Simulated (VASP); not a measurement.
# C: relaxation of the cell

C, Fd-3m (no. 227), 2 atoms in the cell. PBEsol; PAW potentials C (PBE set).

## Input

INCAR.step1:
```
SYSTEM = C
PREC = Accurate ; ENCUT = 720
EDIFF = 1E-8 ; ISMEAR = 0
SIGMA = 0.02 ; LREAL = .False.
LASPH = .True. ; ALGO = Normal
NELM = 120 ; LWAVE = .False.
LCHARG = .False. ; GGA = PS
IBRION = 2 ; ISIF = 3
NSW = 60 ; EDIFFG = -0.005
KPAR = 8
```

INCAR.step2, as INCAR.step1 but for:
```
- IBRION = 2
- EDIFFG = -0.005
+ IBRION = 1
+ EDIFFG = -0.001
```

KPOINTS:
```
k-points
0
Gamma
  14 14 14
```

POSCAR.step1:
```
C
1.0
    0.0000000000      1.7833700000      1.7833700000
    1.7833700000      0.0000000000      1.7833700000
    1.7833700000      1.7833700000      0.0000000000
C
2
Direct
    0.7500000000      0.7500000000      0.7500000000
    0.5000000000      0.5000000000      0.5000000000
```

Commands (each step's output is kept before the next begins):
```
cat potpaw_PBE.64/C/POTCAR > POTCAR
cp INCAR.step1 INCAR
cp POSCAR.step1 POSCAR
mpirun -np 8 vasp_std > vasp.out
cp CONTCAR POSCAR
cp INCAR.step2 INCAR
mpirun -np 8 vasp_std > vasp.out
```

## Result

- Volume (A^3): 11.227
- Pressure left (GPa): -0.02
- Ionic steps: 4
- SCF steps in all: 40

Ionic steps (each pass sets up its plane waves anew for its first cell):

| Pass | Step | Energy (eV) | Volume (A^3/atom) | Pressure (GPa) | SCF steps |
|---|---|---|---|---|---|
| 1 | 1 | -19.25951 | 5.6718 | -4.61 | 12 |
| 1 | 2 | -19.25838 | 5.5390 | 6.18 | 8 |
| 1 | 3 | -19.26121 | 5.6134 | -0.01 | 8 |
| 2 | 4 | -19.26084 | 5.6134 | -0.02 | 12 |

The volume after each pass is 5.6134, 5.6134 A^3/atom.

VASP 6.6.1 took 7.2 s on 8 cores (AMD EPYC 9R45 (Zen 5)), a shared host.
